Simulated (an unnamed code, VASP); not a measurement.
## TiSi3O8 (amorphous 75SiO2-25TiO2 (mol %)) in two plane-wave programs

One calculation is typed for both programs; each brings its own data sets. How far apart do they land? Of the first pair: The structure shown is the start of the unnamed-code relaxation below; VASP solves that cell, so the two are compared at the walk's first step.

Main program and level: unnamed code; plane waves, with VASP 6.6.1 beside it; PBE.

## (1) The starting structure

The cell holds 96 atoms: 24 Si, 8 Ti and 64 O. Its edges and angles: a = 11.153 Å, b = 11.153 Å, c = 11.153 Å, α = 90.0°, β = 90.0°, γ = 90.0°. As first built, before any earlier steps moved the atoms or strained the cell (in the runner's words): 96 atoms (24 Si, 8 Ti, 64 O) placed at random at 2.49 g/cm^3, melted at 5000 K for 10 ps at fixed volume with the Morse and Coulomb pair potential with partial charges (Pedone, Malavasi, Menziani, Cormack and Segre, J. Phys. Chem. B 110, 11780 (2006)). Quenched from 5000 K to 300 K at 50 K/ps and fixed volume, held 5 ps, then minimised at fixed cell.

## (2) the unnamed code: relaxation, PBE

The unnamed code runs on its default PAW (the set named soft_2) files.

The two programs are compared at the cell with which this relaxation starts, whose forces are those of its first step.

File input.yaml:

```yaml
crystal:
  lattice:
    - [11.1529, 0.0, 0.0]
    - [0.0, 11.1529, 0.0]
    - [0.0, 0.0, 11.1529]
  atoms:
    - { symbol: Si, position: [0.53936, 0.82795, 0.21711] }
    - { symbol: Si, position: [0.96825, 0.92693, 0.13823] }
    - { symbol: Si, position: [0.31831, 0.96411, 0.30245] }
    - { symbol: Si, position: [0.80159, 0.64462, 0.73514] }
    - { symbol: Si, position: [0.7077, 0.64223, 0.35182] }
    - { symbol: Si, position: [0.07165, 0.91463, 0.3934] }
    - { symbol: Si, position: [0.35309, 0.11093, 0.96772] }
    - { symbol: Si, position: [0.60999, 0.06557, 0.09389] }
    - { symbol: Si, position: [0.00849, 0.49124, 0.11332] }
    - { symbol: Si, position: [0.6687, 0.15751, 0.35182] }
    - { symbol: Si, position: [0.58547, 0.99272, 0.57224] }
    - { symbol: Si, position: [0.22141, 0.89357, 0.03974] }
    - { symbol: Si, position: [0.92918, 0.16175, 0.45996] }
    - { symbol: Si, position: [0.27994, 0.6163, 0.73207] }
    - { symbol: Si, position: [0.03571, 0.42808, 0.39551] }
    - { symbol: Si, position: [0.80979, 0.13228, 0.90387] }
    - { symbol: Si, position: [0.2421, 0.20828, 0.20754] }
    - { symbol: Si, position: [0.23989, 0.61364, 0.01353] }
    - { symbol: Si, position: [0.53874, 0.71774, 0.97733] }
    - { symbol: Si, position: [0.53472, 0.43644, 0.94048] }
    - { symbol: Si, position: [0.393, 0.42722, 0.15068] }
    - { symbol: Si, position: [0.93952, 0.68113, 0.49233] }
    - { symbol: Si, position: [0.53208, 0.75363, 0.71169] }
    - { symbol: Si, position: [0.85758, 0.01281, 0.6753] }
    - { symbol: Ti, position: [0.6949, 0.40127, 0.18035] }
    - { symbol: Ti, position: [0.70966, 0.3644, 0.74388] }
    - { symbol: Ti, position: [0.28468, 0.3841, 0.54354] }
    - { symbol: Ti, position: [0.33122, 0.1103, 0.68401] }
    - { symbol: Ti, position: [0.58961, 0.41296, 0.47172] }
    - { symbol: Ti, position: [0.96145, 0.21781, 0.1219] }
[... 60 atom lines left out ...]
    - { symbol: O, position: [0.70913, 0.09468, 0.99913] }
    - { symbol: O, position: [0.52195, 0.4421, 0.21032] }
    - { symbol: O, position: [0.85948, 0.70171, 0.85291] }
    - { symbol: O, position: [0.26878, 0.16647, 0.06973] }
    - { symbol: O, position: [0.26742, 0.9242, 0.17288] }
    - { symbol: O, position: [0.62484, 0.14079, 0.21607] }
kpoints:
  mp_grid: { grid: [1, 1, 1] }
hamiltonian:
  xc: pbe
scf:
  occupations: { method: fermi_dirac, width: 0.025 }
output:
  forces: true
relax:
  f_tol: 0.04
  max_steps: 250
  cell: {}
```

Launch:

```
> dft run input.yaml --threads 4 --pin off --max-ram 8192MiB --backend cpu --events-out ev --progress --plain --runs-dir out
```

Numbers of over 12 decimals in the logs are rounded to 6 here.

The log of the run:

```text
Engine: dft, x86_64-unknown-linux-gnu
Pseudopotentials: kind: paw
Pseudopotential: Si, paw, valence charge 4, recommended cutoff 420 eV (normal), Si.paw
Pseudopotential: Ti, paw, valence charge 12, recommended cutoff 420 eV (normal), Ti.paw
Pseudopotential: O, paw, valence charge 6, recommended cutoff 420 eV (normal), O.paw
Functional definition: PBE
  parameter kappa = 0.804
  parameter beta = 0.066725
  exchange = pbe_x(kappa = kappa, mu = beta*pi^2/3)
  correlation = pbe_c(beta = beta)
Crystal: 96 atoms, lattice volume = 1387.278 Å³
Basis set: ecut = 420 eV, 27201 PW (Γ), exchange–correlation on 150×150×150 points (8 copies of the dense FFT grid, shifted against one another)
Bands: 384, of which v1, the nominal top of the filled ones, is band 288 counted from 1 (287 counted from 0)
Symmetry: 1 space group operations
Space group: P1 (ITA 1), of the structure as read, at distance tolerance 1.1e-4 Å
k-points: 1
Non-local potential: Si, projectors of the file, l = 0: 2, l = 1: 2, l = 2: 2
Non-local potential: Ti, projectors of the file, l = 0: 3, l = 1: 2, l = 2: 3, l = 3: 1
Non-local potential: O, projectors of the file, l = 0: 2, l = 1: 2, l = 2: 1
PAW form: soft (Blöchl's): semilocal exchange-correlation on the pseudo side does not see the compensation charge
PAW one-centre angular grid: Si, 110 points (default); XC on 64 Gauss nodes
PAW one-centre angular grid: Ti, 590 points (default); XC on 64 Gauss nodes
PAW one-centre angular grid: O, 110 points (default); XC on 64 Gauss nodes
Initial density: superposition of atomic densities (neutral atoms: chi_scale 0, normalization atom), corrected by the library's trained network
Initial wavefunctions: pseudopotential atomic-orbital guess
Functional: x = pbe(κ = 0.804, μ = 0.219515), c = pbe(β = 0.066725)
SCF iter   1: F=—  HF=-71673.273882 eV  |F-HF|=—  |Δ(HF+E_count)|=         —  Δρ=4.00e-3  dr2=4.28e-1  ethr=1.77e-3  ⟨swp⟩=5.0  Hψ=1546  notcnv=0  defer=62
preconditioner: auto → Resta (q_TF=auto, 2.357 Å⁻¹)  ε∞=3.6  [insulator: Δε(μ)=2.111 eV  Ē_g=13.944 eV  σ=0.025 eV  W_gap=1.00  n_scr=304 (ndim 8)  ℏωp=22.6 eV  f_vac=0.217  D(μ)=0.00/eV (n_scr^D=0)  ε∞_Penn≈3.6]
SCF iter   2: F=—  HF=-71673.223134 eV  |F-HF|=—  |Δ(HF+E_count)|=   5.07e-2  Δρ=2.59e-3  dr2=1.26e-1  ethr=7.43e-5  ⟨swp⟩=3.0  Hψ=739  notcnv=0  defer=91
SCF iter   3: F=—  HF=-71673.208550 eV  |F-HF|=—  |Δ(HF+E_count)|=   1.46e-2  Δρ=1.64e-3  dr2=6.52e-2  ethr=2.18e-5  ⟨swp⟩=3.0  Hψ=589  notcnv=0  defer=91
SCF iter   4: F=—  HF=-71673.196842 eV  |F-HF|=—  |Δ(HF+E_count)|=   1.17e-2  Δρ=6.43e-4  dr2=1.04e-2  ethr=1.13e-5  ⟨swp⟩=2.0  Hψ=586  notcnv=0  defer=91
SCF iter   5: F=—  HF=-71673.194675 eV  |F-HF|=—  |Δ(HF+E_count)|=   2.17e-3  Δρ=3.48e-4  dr2=2.27e-3  ethr=1.81e-6  ⟨swp⟩=2.0  Hψ=586  notcnv=0  defer=91
SCF iter   6: F=—  HF=-71673.194310 eV  |F-HF|=—  |Δ(HF+E_count)|=   3.66e-4  Δρ=1.73e-4  dr2=5.05e-4  ethr=3.95e-7  ⟨swp⟩=2.0  Hψ=574  notcnv=0  defer=91
SCF iter   7: F=—  HF=-71673.194350 eV  |F-HF|=—  |Δ(HF+E_count)|=   4.05e-5  Δρ=8.34e-5  dr2=1.06e-4  ethr=8.77e-8  ⟨swp⟩=2.0  Hψ=574  notcnv=0  defer=91
SCF iter   8: F=—  HF=-71673.194308 eV  |F-HF|=—  |Δ(HF+E_count)|=   4.19e-5  Δρ=3.56e-5  dr2=1.95e-5  ethr=1.84e-8  ⟨swp⟩=2.0  Hψ=552  notcnv=0  defer=91
SCF iter   9: F=—  HF=-71673.191613 eV  |F-HF|=—  |Δ(HF+E_count)|=   2.70e-3  Δρ=1.82e-5  dr2=5.03e-6  ethr=3.38e-9  ⟨swp⟩=2.0  Hψ=669  notcnv=0  defer=91
SCF iter  10: F=—  HF=-71673.191614 eV  |F-HF|=—  |Δ(HF+E_count)|=   1.10e-6  Δρ=9.15e-6  dr2=1.28e-6  ethr=8.73e-10  ⟨swp⟩=2.0  Hψ=577  notcnv=0  defer=91
SCF iter  11: F=—  HF=-71673.191614 eV  |F-HF|=—  |Δ(HF+E_count)|=   7.40e-8  Δρ=4.84e-6  dr2=3.87e-7  ethr=2.22e-10  ⟨swp⟩=2.0  Hψ=577  notcnv=0  defer=91
SCF iter  12: F=-71673.191614 eV  HF=-71673.191614 eV  |F-HF|=1.37e-8  |Δ(HF+E_count)|=   8.57e-9  Δρ=1.88e-6  dr2=5.87e-8  ethr=1.74e-11  ⟨swp⟩=2.0  Hψ=1252  notcnv=0
SCF 1 converged in 12 iterations: F = -71673.191614 eV  dr2 = 5.87e-8
  greatest PAW one-centre occupation: 0.999 electrons in one spin orbital (limit 2), on the Ti atom at site 31 (counted from 0), in its partial waves of l = 0
relax step   1: F+E_penalty+E_count = -71673.19161407 eV  Δ(F+E_penalty+E_count) = +0.000e0 eV  max|allowed force component| = 3.013e0 eV/Å  Δτ_max = 0.0000 Å  P = +6.323 GPa  Ω = 1387.278 Å³  (12 SCF iters, dr2 threshold 1.00e-7 eV, accepted)
Crystal: 96 atoms, lattice volume = 1420.568 Å³
Basis set: ecut = 420 eV, 27767 PW (Γ), exchange–correlation on 150×150×150 points (8 copies of the dense FFT grid, shifted against one another)
Initial density: handed on by an earlier stage of this run
Initial wavefunctions: those handed on with the density
iter 1 solved again at ethr=1.98e-4 eV; its pass at ethr=3.10e-3 eV (dr2=1.14e0 eV) is discarded
[...]
atom  93  O     -0.00126180    -0.00271343    -0.00637716
  atom  94  O     -0.00007766    -0.00004255    -0.00327583
  atom  95  O      0.00190589     0.00211989     0.00853689
  atom  96  O     -0.00019197    -0.00046142    -0.00524492
  max |Σ_I F_I| component: 5.85e-5 eV/Å
--- Stress (GPa, compression-positive) ---
       -0.005539      -0.001064       0.006971
       -0.001064       0.000729      -0.004031
        0.006972      -0.004031       0.009386
  P = ⅓ Tr σ = 0.0015 GPa (0.015 kbar)
--- Relaxed structure (17 steps of the walk, 17 accepted, 3 SCFs on fresh bases) ---
  F+E_penalty+E_count = -71678.75375145 eV   max|allowed force component| = 2.994e-2 eV/Å   (the final SCF, on the basis selected at the relaxed cell)
  cell:  # Å, volume = 1410.7749 Å³
    - [11.463220, 0.123231, -0.055465]
    - [0.123231, 11.041822, 0.559114]
    - [-0.055465, 0.559114, 11.175758]
  atoms:
    - { symbol: Si, position: [0.533493, 0.833350, 0.220043] }
    - { symbol: Si, position: [0.988013, 0.932650, 0.101896] }
    - { symbol: Si, position: [0.301359, 0.932564, 0.297461] }
    - { symbol: Si, position: [0.782007, 0.620640, 0.720867] }
    - { symbol: Si, position: [0.704914, 0.625739, 0.340377] }
    - { symbol: Si, position: [0.061649, 0.897789, 0.379292] }
    - { symbol: Si, position: [0.363925, 0.115431, 0.980967] }
    - { symbol: Si, position: [0.615863, 0.077988, 0.108616] }
    - { symbol: Si, position: [0.018856, 0.497134, 0.112205] }
    - { symbol: Si, position: [0.688210, 0.151780, 0.362908] }
    - { symbol: Si, position: [0.605974, 0.996763, 0.595491] }
    - { symbol: Si, position: [0.236829, 0.884954, 0.038300] }
    - { symbol: Si, position: [0.939303, 0.144578, 0.457486] }
    - { symbol: Si, position: [0.282056, 0.631460, 0.741756] }
    - { symbol: Si, position: [0.032816, 0.422369, 0.398438] }
    - { symbol: Si, position: [0.795505, 0.153516, 0.899254] }
    - { symbol: Si, position: [0.231106, 0.193435, 0.194602] }
    - { symbol: Si, position: [0.244219, 0.611318, 0.015459] }
    - { symbol: Si, position: [0.552465, 0.728859, 0.986250] }
    - { symbol: Si, position: [0.536691, 0.445884, 0.967387] }
    - { symbol: Si, position: [0.389604, 0.413436, 0.168971] }
    - { symbol: Si, position: [0.920063, 0.665990, 0.479649] }
    - { symbol: Si, position: [0.533407, 0.755446, 0.721935] }
    - { symbol: Si, position: [0.871049, 0.018880, 0.694441] }
    - { symbol: Ti, position: [0.700292, 0.376063, 0.199536] }
    - { symbol: Ti, position: [0.656203, 0.366241, 0.728534] }
    - { symbol: Ti, position: [0.285865, 0.414477, 0.549573] }
    - { symbol: Ti, position: [0.357364, 0.118930, 0.695616] }
    - { symbol: Ti, position: [0.557652, 0.418206, 0.437908] }
    - { symbol: Ti, position: [0.957325, 0.234366, 0.100527] }
    - { symbol: Ti, position: [0.131386, 0.892377, 0.638795] }
    - { symbol: Ti, position: [0.840554, 0.699991, -0.00556157] }
    - { symbol: O, position: [0.533521, 0.809082, 0.854834] }
    - { symbol: O, position: [0.109579, 0.599237, 0.056556] }
    - { symbol: O, position: [0.646535, 0.549108, 0.456924] }
    - { symbol: O, position: [0.688721, 0.723530, 0.026049] }
    - { symbol: O, position: [0.711638, 0.220961, 0.791355] }
    - { symbol: O, position: [0.092383, 0.187145, 0.210533] }
    - { symbol: O, position: [0.267845, 0.569601, 0.880118] }
    - { symbol: O, position: [0.264321, 0.756117, -0.011252] }
    - { symbol: O, position: [0.369651, 0.174359, 0.841714] }
    - { symbol: O, position: [0.864885, 0.046212, 0.833614] }
    - { symbol: O, position: [0.582155, 0.342705, 0.588604] }
    - { symbol: O, position: [0.410828, 0.685716, 0.708721] }
    - { symbol: O, position: [0.028466, 0.475561, 0.258946] }
    - { symbol: O, position: [0.978710, 0.284724, 0.424567] }
    - { symbol: O, position: [0.030291, 0.024049, 0.443934] }
    - { symbol: O, position: [0.739828, 0.979295, 0.651572] }
    - { symbol: O, position: [0.486852, 0.114198, 0.054936] }
    - { symbol: O, position: [0.825618, 0.111583, 0.378799] }
    - { symbol: O, position: [0.321961, 0.545133, 0.128556] }
    - { symbol: O, position: [0.776886, 0.472962, 0.723811] }
    - { symbol: O, position: [0.672035, 0.297345, 0.377595] }
    - { symbol: O, position: [0.883811, 0.248631, 0.947937] }
    - { symbol: O, position: [0.481973, 0.785922, 0.095852] }
    - { symbol: O, position: [0.255181, 0.523520, 0.657665] }
[...]
- { symbol: O, position: [0.020800, 0.886066, 0.244987] }
    - { symbol: O, position: [0.614094, 0.058676, 0.454428] }
    - { symbol: O, position: [0.707062, 0.091642, 1.000889] }
    - { symbol: O, position: [0.506904, 0.416458, 0.255122] }
    - { symbol: O, position: [0.843816, 0.673268, 0.836041] }
    - { symbol: O, position: [0.261728, 0.178021, 0.053576] }
    - { symbol: O, position: [0.253800, 0.870755, 0.182861] }
    - { symbol: O, position: [0.645343, 0.163557, 0.218972] }
```

The job ended after 4 min (4 threads of Intel Xeon Platinum 8488C (Sapphire Rapids), shared host; peak memory 1.9 GiB).

In the SCF lines HF is the Harris–Foulkes energy and dr2 the Hartree energy of the density residual, in eV; the loop may stop once dr2 is under the threshold and the program's other checks hold. Hψ counts applications of the Hamiltonian.

## (3) VASP: single point, PBE, start cell, pair 1

The same cell, functional, mesh and smearing now go to VASP, with its own data sets.

Lines of VASP's logs that name or quote its potential files are left out.

File INCAR:

```
SYSTEM = TiSi3O8
PREC = Accurate
ENCUT = 520
EDIFF = 1E-06
NELM = 120
ISMEAR = -1
SIGMA = 0.025
LREAL = Auto
ALGO = Normal
GGA = PE
NBANDS = 360
LASPH = .TRUE.
LORBIT = 11
LWAVE = .FALSE.
LCHARG = .FALSE.
ISIF = 2
GGA_COMPAT = .FALSE.
EFERMI = MIDGAP
NCORE = 2
```

File POSCAR:

```
TiSi3O8
1.0
   11.1529000000      0.0000000000      0.0000000000
    0.0000000000     11.1529000000      0.0000000000
    0.0000000000      0.0000000000     11.1529000000
Si Ti O
24 8 64
Direct
    0.5393574765      0.8279460947      0.2171094514
    0.9682504102      0.9269338020      0.1382331053
    0.3183118292      0.9641079899      0.3024504837
    0.8015942042      0.6446215782      0.7351361529
    0.7076993428      0.6422275821      0.3518188095
    0.0716495261      0.9146320688      0.3934044060
    0.3530920209      0.1109307893      0.9677213998
    0.6099938133      0.0655703898      0.0938858951
    0.0084910651      0.4912444297      0.1133158192
    0.6686960342      0.1575106026      0.3518188095
    0.5854710434      0.9927193824      0.5722368173
    0.2214132647      0.8935702822      0.0397385433
    0.9291843377      0.1617516520      0.4599610864
    0.2799361601      0.6162971066      0.7320696859
    0.0357126846      0.4280770024      0.3955114813
    0.8097893821      0.1322794968      0.9038725354
    0.2420984677      0.2082776677      0.2075424329
    0.2398927633      0.6136430883      0.0135301132
    0.5387388034      0.7177415739      0.9773332496
    0.5347219109      0.4364425396      0.9404818478
    0.3930009235      0.4272162397      0.1506782989
    0.9395224560      0.6811322616      0.4923293493
    0.5320768589      0.7536335841      0.7116893364
    0.8575796430      0.0128128110      0.6753041810
    0.6949044643      0.4012678317      0.1803477123
    0.7096629576      0.3643984973      0.7438782738
    0.2846793211      0.3840974096      0.5435357620
    0.3312232693      0.1103031499      0.6840104367
    0.5896134638      0.4129598580      0.4717158766
    0.9614539716      0.2178088210      0.1218965471
[... 60 atom lines left out ...]
    0.7091339472      0.0946838939      0.9991302711
    0.5219539313      0.4421002609      0.2103219790
    0.8594804939      0.7017098692      0.8529082122
    0.2687821105      0.1664679142      0.0697307427
    0.2674192363      0.9241990872      0.1728788028
    0.6248419694      0.1407884945      0.2160693631
```

File KPOINTS:

```
Automatic mesh
0
Gamma
1 1 1
0 0 0
```

PAW data sets: Si, Ti_sv and O (PBE family, release 64).

Launch:

```
> mpirun -np 8 vasp_gam
```

The log of the run:

```text
[banner, memory and clock lines left out]
running    8 mpi-ranks, on    1 nodes
[...]
LDA part: xc-table for (Slater+PW92), standard interpolation
 POSCAR, INCAR and KPOINTS ok, starting setup
[...]
entering main loop
       N       E                     dE             d eps       ncg     rms          rms(c)
DAV:   1     0.734702937157E+04    0.73470E+04   -0.33283E+05   728   0.167E+03
DAV:   2     0.167626342600E+03   -0.71794E+04   -0.67651E+04   840   0.460E+02
DAV:   3    -0.847996310038E+03   -0.10156E+04   -0.10042E+04   792   0.190E+02
DAV:   4    -0.915291945638E+03   -0.67296E+02   -0.67000E+02  1072   0.481E+01
[...]
DAV:  20    -0.769817370684E+03    0.21940E-05   -0.17143E-05   800   0.945E-03    0.935E-03
DAV:  21    -0.769817369636E+03    0.10475E-05   -0.18179E-06   544   0.572E-03    0.359E-03
DAV:  22    -0.769817369323E+03    0.31290E-06   -0.23306E-06   536   0.442E-03
   1 F= -.76981737E+03 E0= -.76981737E+03  d E =-.176720E-10
```

From OUTCAR (step 3):

```text
  FREE ENERGIE OF THE ION-ELECTRON SYSTEM (eV)
  ---------------------------------------------------
  free  energy   TOTEN  =      -769.8173693233 eV

  energy  without entropy=     -769.8173693233  energy(sigma->0) =     -769.81736932
```

This run has no spin polarisation, so a moment on Ti, if there is one, isn't seen.

## (4) Comparison

Known differences besides the potentials themselves: the cutoff is 420 eV in the unnamed code and 520 eV in VASP (PREC = Accurate, projectors in real space). Total energies have different zeros and are not compared.

Forces on 10 of the 96 atoms, those with the largest forces and the largest differences (eV/Å; atoms numbered as in POSCAR):

| atom | unnamed code x, y, z | VASP x, y, z |
| --- | --- | --- |
| Si2 | 2.462, 0.688, 0.479 | 2.468, 0.634, 0.476 |
| Si3 | -1.704, 0.470, -2.833 | -1.682, 0.456, -2.785 |
| Si5 | 0.178, -1.210, 0.150 | 0.182, -1.133, 0.138 |
| Si7 | -0.305, -1.956, 3.013 | -0.290, -1.951, 3.006 |
| Si12 | -0.618, 1.140, 2.159 | -0.622, 1.104, 2.137 |
| Si20 | 0.519, 1.236, 2.910 | 0.509, 1.256, 2.882 |
| Si21 | 1.761, -0.440, -1.864 | 1.704, -0.437, -1.829 |
| Ti25 | -1.388, -0.151, -0.443 | -1.436, -0.164, -0.390 |
| O68 | -0.176, -0.811, 0.277 | -0.136, -0.880, 0.299 |
| O88 | -0.596, -0.832, -2.273 | -0.624, -0.838, -2.302 |

The forces differ by 21 meV/Å r.m.s., which is 2.6 % of the r.m.s. force of 0.833 eV/Å (both taken over all components).

## (5) the unnamed code: relaxation, PBE

This run makes the geometry at which the two programs are then compared. The cell compared in this pair holds 1410.77 Å³, against 1387.28 Å³ for the pair before.

The structure compared here is the end of the unnamed-code relaxation.

This is the run of step 2 again, met here at its other cell.

[end of part 1 of 2]

[Lines on the potential files, build, host, timing and source positions are cut from VASP's logs without a mark.]

[Logs are printed without paths, hosts, clocks, repeated set-up lines and the standing remarks that a program may print on its own settings, such as how far it seeks lower states.]

[Hosts, paths, dates, database ids (printed as entryN), source tags and the programs' standing remarks are cut or masked in the printed files.]

[VASP runs that did not converge can be left out without a line of their own.]
